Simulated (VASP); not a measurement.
# FeAs (Westerveldite): structure and properties in VASP, part 4 of 9

What structure and properties does LDA + U give FeAs (Westerveldite), and how near are they to the measured ones? The start is a cell from a database of measured crystal structures.

VASP 6.6.1; LDA, DFT+U (Fe d 5 eV), spin-polarised from a ferromagnetic start; plane waves and PAW (Fe, As).

Still holding for the runs below: The magnetic state follows from one typed start and may not be the lowest. Experiment finds antiferromagnetic order in this phase (below 69.6 K, arxiv:1012.5311), so this ferromagnetic run describes another state. The k-mesh is coarse for a metal.

So far. Step 2 (Relaxing cell and atoms (LDA + U)): It ends with a largest force of 0.010 eV/Å and a pressure of -0.01 GPa. The volume lies +11.0 % from that of the database's start. Step 3 (Second relaxation): It ends with a largest force of 0.009 eV/Å and a pressure of -0.03 GPa. The relaxed cell has a, b, c = 5.714, 3.554, 6.055 Å (conventional setting).

The database entry behind the starting cell differs from later determinations by our own check (old inner coordinates), so it need not match the best structure at ambient conditions.

### Step 4. Single point with fields (LDA + U)

The relaxed cell gets a fresh self-consistent run, on a basis set for its own volume, to fix the density and to check the remaining stress.

File INCAR:

```
SYSTEM = FeAs
PREC = Accurate
ENCUT = 400
EDIFF = 1E-06
NELM = 100
ISMEAR = 0
SIGMA = 0.05
LREAL = .FALSE.
ALGO = Normal
GGA = CA
NBANDS = 45
ISPIN = 2
MAGMOM = 3 3 3 3 0 0 0 0
LDAU = .TRUE.
LDAUTYPE = 2
LDAUL = 2 -1
LDAUU = 5 0
LDAUJ = 0 0
LDAUPRINT = 1
LASPH = .TRUE.
LMAXMIX = 4
LORBIT = 11
LWAVE = .FALSE.
LCHARG = .TRUE.
ISIF = 2
LELF = .TRUE.
LVHAR = .TRUE.
```

File POSCAR:

```
FeAs
1.0
    5.7143988984      0.0000000000      0.0000000000
    0.0000000000      3.5539098179      0.0000000000
    0.0000000000      0.0000000000      6.0547204934
Fe As
4 4
Direct
    0.9890380728      0.7500000000      0.1942537985
    0.0109619272      0.2500000000      0.8057462015
    0.5109619272      0.2500000000      0.6942537985
    0.4890380728      0.7500000000      0.3057462015
    0.8061641613      0.7500000000      0.5828308464
    0.1938358387      0.2500000000      0.4171691536
    0.6938358387      0.2500000000      0.0828308464
    0.3061641613      0.7500000000      0.9171691536
```

File KPOINTS:

```
Automatic mesh
0
Gamma
4 6 4
0 0 0
```

The projector-augmented-wave data sets are Fe and As (LDA family, release 64).

Run with:

```bash
> mpirun -np 4 vasp_std
```

The program printed:

```text
[banner, memory and clock lines left out]
running    4 mpi-ranks, on    1 nodes
 distrk:  each k-point on    4 cores,    1 groups
 distr:  one band on    1 cores,    4 groups

 POSCAR found type information on POSCAR FeAs
 POSCAR found :  2 types and       8 ions
 LDA part: xc-table for (Slater(with rela. corr.)+CA(PZ))
 , standard interpolation
|                                                                             |
|           W    W    AA    RRRRR   N    N  II  N    N   GGGG   !!!           |
|           W    W   A  A   R    R  NN   N  II  NN   N  G    G  !!!           |
|           W    W  A    A  R    R  N N  N  II  N N  N  G       !!!           |
|           W WW W  AAAAAA  RRRRR   N  N N  II  N  N N  G  GGG   !            |
|           WW  WW  A    A  R   R   N   NN  II  N   NN  G    G                |
|           W    W  A    A  R    R  N    N  II  N    N   GGGG   !!!           |
|                                                                             |
|     The number of bands has been changed from the values supplied in        |
|     The orbitals not found in the WAVECAR file will be initialized with     |
|     random numbers, which is usually adequate. For correlated               |
|     calculations, however, you should redo the groundstate calculation.     |
|     I found NBANDS = 45. Now, NBANDS = 48.                                  |
|                                                                             |

 POSCAR, INCAR and KPOINTS ok, starting setup
 FFT: planning ... GRIDC
 FFT: planning ... GRID_SOFT
 FFT: planning ... GRID
 WAVECAR not read
 entering main loop
       N       E                     dE             d eps       ncg     rms          rms(c)
DAV:   1     0.360523614403E+03    0.36052E+03   -0.17044E+04  6912   0.937E+02
DAV:   2    -0.103178822038E+02   -0.37084E+03   -0.34456E+03  6968   0.254E+02
DAV:   3    -0.460184107875E+02   -0.35701E+02   -0.33209E+02  8136   0.945E+01
DAV:   4    -0.472135777547E+02   -0.11952E+01   -0.11849E+01  8528   0.170E+01
DAV:   5    -0.472362016178E+02   -0.22624E-01   -0.22618E-01  8176   0.206E+00    0.277E+01
DAV:   6    -0.476057196991E+02   -0.36952E+00   -0.46821E+01  8496   0.994E+01    0.336E+01
DAV:   7    -0.429717352540E+02    0.46340E+01   -0.16158E+01  8432   0.577E+01    0.100E+01
DAV:   8    -0.434494829901E+02   -0.47775E+00   -0.17163E+00  9640   0.670E+00    0.604E+00
DAV:   9    -0.437004327746E+02   -0.25095E+00   -0.17106E+00 10808   0.777E+00    0.283E+00
DAV:  10    -0.438739471780E+02   -0.17351E+00   -0.34730E-01  9816   0.302E+00    0.232E+00
DAV:  11    -0.441193377061E+02   -0.24539E+00   -0.60109E-01 10232   0.473E+00    0.147E+00
DAV:  12    -0.442416806146E+02   -0.12234E+00   -0.25510E-01  9912   0.317E+00    0.712E-01
DAV:  13    -0.442584729534E+02   -0.16792E-01   -0.34729E-02  8552   0.159E+00    0.318E-01
DAV:  14    -0.442591768382E+02   -0.70388E-03   -0.82381E-03  8368   0.738E-01    0.189E-01
DAV:  15    -0.442608616385E+02   -0.16848E-02   -0.23064E-03 10016   0.316E-01    0.101E-01
DAV:  16    -0.442612466423E+02   -0.38500E-03   -0.63452E-04  9976   0.175E-01    0.555E-02
DAV:  17    -0.442613881988E+02   -0.14156E-03   -0.22756E-04  9728   0.110E-01    0.362E-02
DAV:  18    -0.442614942212E+02   -0.10602E-03   -0.29417E-04 10232   0.122E-01    0.273E-02
DAV:  19    -0.442615542937E+02   -0.60072E-04   -0.14719E-04 10416   0.865E-02    0.153E-02
DAV:  20    -0.442615744678E+02   -0.20174E-04   -0.86651E-05  9952   0.612E-02    0.872E-03
DAV:  21    -0.442615781020E+02   -0.36342E-05   -0.17588E-05  7848   0.266E-02    0.368E-03
DAV:  22    -0.442615787895E+02   -0.68750E-06   -0.30028E-06  4936   0.103E-02
   1 F= -.44261579E+02 E0= -.44259933E+02  d E =-.329207E-02  mag=    11.7873
```

It took 44 s on 4 MPI ranks of Intel Xeon 6975P-C (Granite Rapids), shared host; peak memory 0.72 GiB.

Parts of OUTCAR (step 4):

```text
  LATTYP: Found a simple orthorhombic cell.
 ALAT       =     3.5539098179
 B/A-ratio  =     1.6079189375
 C/A-ratio  =     1.7036787098

 Found     36 irreducible k-points:

   k-points           NKPTS =     36   k-points in BZ     NKDIM =     36   number of bands    NBANDS=     48

   ENCUT  =  400.0 eV  29.40 Ry    5.42 a.u.   9.32  5.80  9.87*2*pi/ulx,y,z

   NELECT =      52.0000    total number of electrons

atom =   1  type =  1  l = 2

 onsite density matrix

spin component  1

  0.9312  0.0015  0.0000  0.0000  0.0000
  0.0015  0.9399  0.0000 -0.0000  0.0000
  0.0000  0.0000  0.9447  0.0103 -0.0063
  0.0000 -0.0000  0.0103  0.9349  0.0075
  0.0000  0.0000 -0.0063  0.0075  0.9507

spin component  2

  0.5512 -0.2714 -0.0000  0.0000  0.0000
 -0.2714  0.6256 -0.0000  0.0000 -0.0000
 -0.0000 -0.0000  0.1242 -0.0704 -0.0322
  0.0000  0.0000 -0.0704  0.1753 -0.0010
  0.0000 -0.0000 -0.0322 -0.0010  0.1267

 occupancies and eigenvectors

  o =  0.0631  v =  0.0000  0.0000  0.0000  0.0000  0.0000  0.0000  0.0000 -0.7749 -0.4895 -0.3998      0.0000  0.0000  0.0000  0.0000  0.0000  0.0000  0.0000  0.0000  0.0000  0.0000
  o =  0.1352  v =  0.0000  0.0000  0.0000  0.0000  0.0000  0.0000 -0.0000  0.2263  0.3758 -0.8987      0.0000  0.0000  0.0000  0.0000  0.0000  0.0000  0.0000  0.0000  0.0000  0.0000
  o =  0.2279  v =  0.0000  0.0000  0.0000  0.0000  0.0000  0.0000  0.0000 -0.5901  0.7869  0.1805      0.0000  0.0000  0.0000  0.0000  0.0000  0.0000  0.0000  0.0000  0.0000  0.0000
  o =  0.3145  v =  0.0000  0.0000  0.0000  0.0000  0.0000 -0.7536 -0.6573 -0.0000  0.0000  0.0000      0.0000  0.0000  0.0000  0.0000  0.0000  0.0000  0.0000  0.0000  0.0000  0.0000
  o =  0.8623  v =  0.0000  0.0000  0.0000  0.0000  0.0000  0.6573 -0.7536 -0.0000  0.0000  0.0000      0.0000  0.0000  0.0000  0.0000  0.0000  0.0000  0.0000  0.0000  0.0000  0.0000
  o =  0.9248  v =  0.0000 -0.0000 -0.5138  0.7824 -0.3519  0.0000  0.0000  0.0000  0.0000  0.0000      0.0000  0.0000  0.0000  0.0000  0.0000  0.0000  0.0000  0.0000  0.0000  0.0000
  o =  0.9310  v =  0.9855 -0.1698 -0.0000 -0.0000  0.0000  0.0000  0.0000  0.0000  0.0000  0.0000      0.0000  0.0000  0.0000  0.0000  0.0000  0.0000  0.0000  0.0000  0.0000  0.0000
  o =  0.9402  v = -0.1698 -0.9855 -0.0000 -0.0000  0.0000  0.0000  0.0000  0.0000  0.0000  0.0000      0.0000  0.0000  0.0000  0.0000  0.0000  0.0000  0.0000  0.0000  0.0000  0.0000
  o =  0.9508  v =  0.0000 -0.0000  0.7337  0.6134  0.2925  0.0000  0.0000  0.0000  0.0000  0.0000      0.0000  0.0000  0.0000  0.0000  0.0000  0.0000  0.0000  0.0000  0.0000  0.0000
  o =  0.9548  v =  0.0000  0.0000 -0.4447  0.1079  0.8891  0.0000  0.0000  0.0000  0.0000  0.0000      0.0000  0.0000  0.0000  0.0000  0.0000  0.0000  0.0000  0.0000  0.0000  0.0000

atom =   2  type =  1  l = 2

 onsite density matrix

spin component  1

spin component  2

  0.5512 -0.2714 -0.0000  0.0000 -0.0000
 -0.2714  0.6256 -0.0000  0.0000 -0.0000
 -0.0000 -0.0000  0.1242 -0.0704 -0.0322
  0.0000  0.0000 -0.0704  0.1753 -0.0010
 -0.0000 -0.0000 -0.0322 -0.0010  0.1267

 occupancies and eigenvectors

  o =  0.0631  v =  0.0000  0.0000  0.0000  0.0000  0.0000 -0.0000 -0.0000 -0.7749 -0.4895 -0.3998      0.0000  0.0000  0.0000  0.0000  0.0000  0.0000  0.0000  0.0000  0.0000  0.0000
  o =  0.1352  v =  0.0000  0.0000  0.0000  0.0000  0.0000  0.0000  0.0000 -0.2263 -0.3758  0.8987      0.0000  0.0000  0.0000  0.0000  0.0000  0.0000  0.0000  0.0000  0.0000  0.0000
  o =  0.2279  v =  0.0000  0.0000  0.0000  0.0000  0.0000 -0.0000 -0.0000 -0.5901  0.7869  0.1805      0.0000  0.0000  0.0000  0.0000  0.0000  0.0000  0.0000  0.0000  0.0000  0.0000
  o =  0.3145  v =  0.0000  0.0000  0.0000  0.0000  0.0000  0.7536  0.6573 -0.0000 -0.0000 -0.0000      0.0000  0.0000  0.0000  0.0000  0.0000  0.0000  0.0000  0.0000  0.0000  0.0000
  o =  0.8623  v =  0.0000  0.0000  0.0000  0.0000  0.0000 -0.6573  0.7536  0.0000 -0.0000 -0.0000      0.0000  0.0000  0.0000  0.0000  0.0000  0.0000  0.0000  0.0000  0.0000  0.0000
  o =  0.9248  v =  0.0000  0.0000 -0.5138  0.7824 -0.3519  0.0000  0.0000  0.0000  0.0000  0.0000      0.0000  0.0000  0.0000  0.0000  0.0000  0.0000  0.0000  0.0000  0.0000  0.0000
  o =  0.9310  v =  0.9855 -0.1698 -0.0000 -0.0000  0.0000  0.0000  0.0000  0.0000  0.0000  0.0000      0.0000  0.0000  0.0000  0.0000  0.0000  0.0000  0.0000  0.0000  0.0000  0.0000
  o =  0.9402  v = -0.1698 -0.9855  0.0000  0.0000  0.0000  0.0000  0.0000  0.0000  0.0000  0.0000      0.0000  0.0000  0.0000  0.0000  0.0000  0.0000  0.0000  0.0000  0.0000  0.0000
  o =  0.9508  v =  0.0000  0.0000  0.7337  0.6134  0.2925  0.0000  0.0000  0.0000  0.0000  0.0000      0.0000  0.0000  0.0000  0.0000  0.0000  0.0000  0.0000  0.0000  0.0000  0.0000
  o =  0.9548  v = -0.0000  0.0000 -0.4447  0.1079  0.8891  0.0000  0.0000  0.0000  0.0000  0.0000      0.0000  0.0000  0.0000  0.0000  0.0000  0.0000  0.0000  0.0000  0.0000  0.0000

atom =   3  type =  1  l = 2

 onsite density matrix

spin component  1

  0.9312 -0.0015  0.0000  0.0000  0.0000
 -0.0015  0.9399 -0.0000  0.0000 -0.0000
  0.0000 -0.0000  0.9447 -0.0103 -0.0063
  0.0000  0.0000 -0.0103  0.9349 -0.0075
  0.0000 -0.0000 -0.0063 -0.0075  0.9507

spin component  2

  0.5512  0.2714 -0.0000 -0.0000 -0.0000
  0.2714  0.6256 -0.0000 -0.0000  0.0000
[...]
o =  0.9548  v =  0.0000  0.0000 -0.4447 -0.1079  0.8891  0.0000  0.0000  0.0000  0.0000  0.0000      0.0000  0.0000  0.0000  0.0000  0.0000  0.0000  0.0000  0.0000  0.0000  0.0000

atom =   4  type =  1  l = 2

 onsite density matrix

spin component  1

  0.9312 -0.0015  0.0000 -0.0000  0.0000
 -0.0015  0.9399  0.0000  0.0000 -0.0000
  0.0000  0.0000  0.9447 -0.0103 -0.0063
 -0.0000  0.0000 -0.0103  0.9349 -0.0075
  0.0000 -0.0000 -0.0063 -0.0075  0.9507

spin component  2

  0.5512  0.2714 -0.0000  0.0000 -0.0000
  0.2714  0.6256 -0.0000 -0.0000  0.0000
 -0.0000 -0.0000  0.1242  0.0704 -0.0322
  0.0000 -0.0000  0.0704  0.1753  0.0010
 -0.0000  0.0000 -0.0322  0.0010  0.1267

 occupancies and eigenvectors

  o =  0.0631  v =  0.0000  0.0000  0.0000  0.0000  0.0000  0.0000 -0.0000 -0.7749  0.4895 -0.3998      0.0000  0.0000  0.0000  0.0000  0.0000  0.0000  0.0000  0.0000  0.0000  0.0000
  o =  0.1352  v =  0.0000  0.0000  0.0000  0.0000  0.0000  0.0000 -0.0000 -0.2263  0.3758  0.8987      0.0000  0.0000  0.0000  0.0000  0.0000  0.0000  0.0000  0.0000  0.0000  0.0000
  o =  0.2279  v =  0.0000  0.0000  0.0000  0.0000  0.0000  0.0000  0.0000 -0.5901 -0.7869  0.1805      0.0000  0.0000  0.0000  0.0000  0.0000  0.0000  0.0000  0.0000  0.0000  0.0000
  o =  0.3145  v =  0.0000  0.0000  0.0000  0.0000  0.0000 -0.7536  0.6573 -0.0000  0.0000 -0.0000      0.0000  0.0000  0.0000  0.0000  0.0000  0.0000  0.0000  0.0000  0.0000  0.0000
  o =  0.8623  v =  0.0000  0.0000  0.0000  0.0000  0.0000 -0.6573 -0.7536  0.0000 -0.0000  0.0000      0.0000  0.0000  0.0000  0.0000  0.0000  0.0000  0.0000  0.0000  0.0000  0.0000
  o =  0.9248  v =  0.0000 -0.0000 -0.5138 -0.7824 -0.3519  0.0000  0.0000  0.0000  0.0000  0.0000      0.0000  0.0000  0.0000  0.0000  0.0000  0.0000  0.0000  0.0000  0.0000  0.0000
  o =  0.9310  v = -0.9855 -0.1698  0.0000 -0.0000  0.0000  0.0000  0.0000  0.0000  0.0000  0.0000      0.0000  0.0000  0.0000  0.0000  0.0000  0.0000  0.0000  0.0000  0.0000  0.0000
  o =  0.9402  v =  0.1698 -0.9855  0.0000 -0.0000  0.0000  0.0000  0.0000  0.0000  0.0000  0.0000      0.0000  0.0000  0.0000  0.0000  0.0000  0.0000  0.0000  0.0000  0.0000  0.0000
  o =  0.9508  v =  0.0000 -0.0000 -0.7337  0.6134 -0.2925  0.0000  0.0000  0.0000  0.0000  0.0000      0.0000  0.0000  0.0000  0.0000  0.0000  0.0000  0.0000  0.0000  0.0000  0.0000
  o =  0.9548  v =  0.0000  0.0000  0.4447  0.1079 -0.8891  0.0000  0.0000  0.0000  0.0000  0.0000      0.0000  0.0000  0.0000  0.0000  0.0000  0.0000  0.0000  0.0000  0.0000  0.0000

 E-fermi :   6.4787

 spin component 1
 k-point     1 :       0.0000    0.0000    0.0000
  band No.  band energies     occupation
    ...
     26       2.7611      1.00000
     27       2.9216      1.00000
     28       3.6428      1.00000
     29       4.3613      1.00000
     30       5.3147      1.00000
     31       7.8846      0.00000
     32       7.8944      0.00000
     33       8.0359      0.00000
     34       8.2869      0.00000
     35       8.4141      0.00000
    ...

 k-point     2 :       0.2500    0.0000    0.0000
  band No.  band energies     occupation
    ...
     26       2.4245      1.00000
     27       2.8927      1.00000
     28       4.8764      1.00000
     29       4.9021      1.00000
     30       6.4426      0.84609
     31       6.6253      0.00002
     32       7.4551      0.00000
     33       7.8900      0.00000
     34       7.9906      0.00000
     35       8.3949      0.00000
    ...

 k-point     3 :       0.5000    0.0000    0.0000
  band No.  band energies     occupation
    ...
     26       2.3848      1.00000
     27       4.3517      1.00000
     28       4.3517      1.00000
     29       6.1268      1.00000
     30       6.1268      1.00000
     31       6.5851      0.00131
     32       6.5851      0.00131
     33       8.0079      0.00000
     34       8.0079      0.00000
     35       8.1877      0.00000
    ...

 k-point     4 :       0.0000    0.1667    0.0000
  band No.  band energies     occupation
    ...
     28       3.4200      1.00000
     29       4.5997      1.00000
     30       5.2660      1.00000
     31       5.7991      1.00000
     32       6.1452      1.00000
     33       6.9344      0.00000
     34       8.2996      0.00000
     35       8.3223      0.00000
     36       8.8479      0.00000
     37      10.1715      0.00000
    ...

  Total       -0.0132375     -0.0145306      0.0009185      0.0000000      0.0000000      0.0000000
  in kB       -0.1724831     -0.1893312      0.0119679      0.0000000      0.0000000      0.0000000
  external PRESSURE =      -0.1166155 kB  Pullay stress =       0.0000000 kB

  energy-cutoff  :      400.00
  volume of cell :      122.96
      direct lattice vectors                 reciprocal lattice vectors
     5.714398898  0.000000000  0.000000000     0.174996534  0.000000000  0.000000000
     0.000000000  3.553909818  0.000000000     0.000000000  0.281380241  0.000000000
     0.000000000  0.000000000  6.054720493     0.000000000  0.000000000  0.165160390

 POSITION                                       TOTAL-FORCE (eV/Angst)
 -----------------------------------------------------------------------------------
      5.65176      2.66543      1.17615        -0.000548      0.000000      0.005169
      0.06264      0.88848      4.87857         0.000548     -0.000000     -0.005169
      2.91984      0.88848      4.20351         0.000548      0.000000      0.005169
      2.79456      2.66543      1.85121        -0.000548      0.000000     -0.005169
      4.60674      2.66543      3.52888        -0.004094      0.000000      0.007789
      1.10766      0.88848      2.52584         0.004094      0.000000     -0.007789
      3.96485      0.88848      0.50152         0.004094     -0.000000      0.007789
      1.74954      2.66543      5.55320        -0.004094      0.000000     -0.007789
 -----------------------------------------------------------------------------------
    total drift:                                0.000000     -0.000000      0.000000

  FREE ENERGIE OF THE ION-ELECTRON SYSTEM (eV)
  ---------------------------------------------------
  free  energy   TOTEN  =       -44.2615787895 eV

  energy  without entropy=      -44.2582867195  energy(sigma->0) =      -44.25993275

[... 6 parts as in an earlier step ...]

[... 10 further parts left out ...]
```

With spin, VASP writes an ELF for each channel.

Numbers from this step:

| Quantity | Value |
| --- | --- |
| electronic steps | 22 |
| bands | 48 |
| pressure | -0.01166 GPa |

Valence electrons inside each PAW sphere by angular momentum. Sphere charges, by row:

| atom | s (e) | p (e) | d (e) | tot (e) |
| --- | --- | --- | --- | --- |
| Fe1 | 0.385 | 0.452 | 6.278 | 7.115 |
| Fe2 | 0.385 | 0.452 | 6.278 | 7.115 |
| Fe3 | 0.385 | 0.452 | 6.278 | 7.115 |
| Fe4 | 0.385 | 0.452 | 6.278 | 7.115 |
| As5 | 1.256 | 1.516 | 0.056 | 2.828 |
| As6 | 1.256 | 1.516 | 0.056 | 2.828 |
| As7 | 1.256 | 1.516 | 0.056 | 2.828 |
| As8 | 1.256 | 1.516 | 0.056 | 2.828 |

Spin density in the ac plane at fractional y = 0.250, with atoms of Fe and As within 0.2 Å of it.

Ten even steps from '_' (0.0 e/Å³) to '@' (3.9 e/Å³), each cell a mean:
```
________________________________
==::__________________________::
@@**..__________..__________..**
%%==..______..==++--________..**
::..________::##@@**..________::
____________..==##==..__________
______________..::..____________
________________________________
________________________________
________________________________
________________________________
________________________________
________________________________
________________________________
________________________________
________________________________
```
Columns run along a (5.7 Å), rows up along c (6.1 Å). Atoms in or near the plane, at fractional coordinates: Fe at (0.01, 0.81), Fe at (0.51, 0.69), As at (0.19, 0.42), As at (0.69, 0.08).

Electrostatic potential energy in the ac plane at fractional y = 0.250, with atoms of Fe and As within 0.2 Å of it. With pseudopotentials it is smooth inside the atoms' cores, unlike the true potential.

Ten even steps from '0' (-46 eV) to '9' (3 eV), each cell a mean:
```
7789999997435887
4478999988888865
2358998667899853
3468986434689853
5679985323589975
7889986434689998
9876787656899999
8510268888999999
8202038999999999
7113038999999999
8510169999999999
9876789999888999
9999999997324799
9999999983010489
9999999971140389
9999999983000589
```
Columns run along a (5.7 Å; values clipped at the 3rd and 97th percentile), rows up along c (6.1 Å). Atoms in or near the plane, at fractional coordinates: Fe at (0.01, 0.81), Fe at (0.51, 0.69), As at (0.19, 0.42), As at (0.69, 0.08).

ELF of up spins in the ac plane at fractional y = 0.250, with atoms of Fe and As within 0.2 Å of it. It is the smooth field of the valence electrons, not physical close to the nuclei.

Values, 16 rows by 16 columns, each cell a mean:
```
0.20 0.20 0.17 0.17 0.16 0.14 0.15 0.23 0.44 0.68 0.79 0.80 0.77 0.58 0.29 0.20
0.05 0.12 0.19 0.18 0.20 0.20 0.18 0.18 0.23 0.34 0.51 0.60 0.51 0.29 0.20 0.10
0.00 0.02 0.16 0.18 0.20 0.19 0.19 0.19 0.19 0.21 0.23 0.28 0.25 0.19 0.15 0.01
0.00 0.04 0.17 0.17 0.19 0.17 0.18 0.07 0.03 0.08 0.19 0.18 0.19 0.18 0.16 0.03
0.11 0.16 0.20 0.20 0.21 0.18 0.14 0.02 0.00 0.02 0.16 0.18 0.19 0.18 0.19 0.15
0.21 0.25 0.34 0.43 0.37 0.22 0.17 0.04 0.01 0.05 0.19 0.18 0.21 0.20 0.18 0.19
0.33 0.54 0.69 0.73 0.68 0.42 0.24 0.17 0.14 0.18 0.19 0.18 0.19 0.17 0.17 0.21
0.54 0.75 0.79 0.78 0.80 0.71 0.41 0.22 0.18 0.17 0.16 0.15 0.13 0.11 0.13 0.24
0.65 0.78 0.70 0.63 0.74 0.79 0.60 0.31 0.18 0.14 0.12 0.09 0.07 0.06 0.10 0.29
0.69 0.80 0.72 0.62 0.72 0.78 0.59 0.30 0.16 0.13 0.11 0.08 0.06 0.05 0.10 0.31
0.62 0.81 0.82 0.78 0.77 0.71 0.46 0.22 0.17 0.21 0.27 0.26 0.18 0.12 0.12 0.26
0.40 0.65 0.76 0.75 0.68 0.50 0.26 0.19 0.29 0.49 0.63 0.64 0.53 0.35 0.19 0.19
0.21 0.33 0.44 0.45 0.34 0.20 0.14 0.24 0.51 0.76 0.82 0.80 0.76 0.63 0.37 0.19
0.15 0.15 0.15 0.13 0.09 0.07 0.11 0.32 0.66 0.82 0.78 0.71 0.75 0.75 0.55 0.26
0.17 0.13 0.10 0.07 0.05 0.05 0.10 0.32 0.66 0.79 0.68 0.58 0.71 0.78 0.63 0.33
0.17 0.15 0.14 0.12 0.09 0.08 0.11 0.28 0.60 0.78 0.76 0.72 0.79 0.77 0.54 0.26
```
Columns run along a (5.7 Å), rows up along c (6.1 Å). Atoms in or near the plane, at fractional coordinates: Fe at (0.01, 0.81), Fe at (0.51, 0.69), As at (0.19, 0.42), As at (0.69, 0.08).

In this run the pressure is -0.01 GPa, small enough to go on.

(Part 4 of 9 ends here.)

[Lines on the potential files, build, host, timing and source positions are cut from VASP's logs without a mark.]

[Logs are printed without paths, hosts, clocks, repeated set-up lines and the standing remarks that a program may print on its own settings, such as how far it seeks lower states.]

[Hosts, paths, dates, database ids (printed as entryN), source tags and the programs' standing remarks are cut or masked in the printed files.]

[A measured line is paired with the nearest computed mode of its activity, which favours agreement.]

[In band tables of VASP the shares of atoms and orbitals are scaled to a sum of 1 inside the atoms' spheres.]
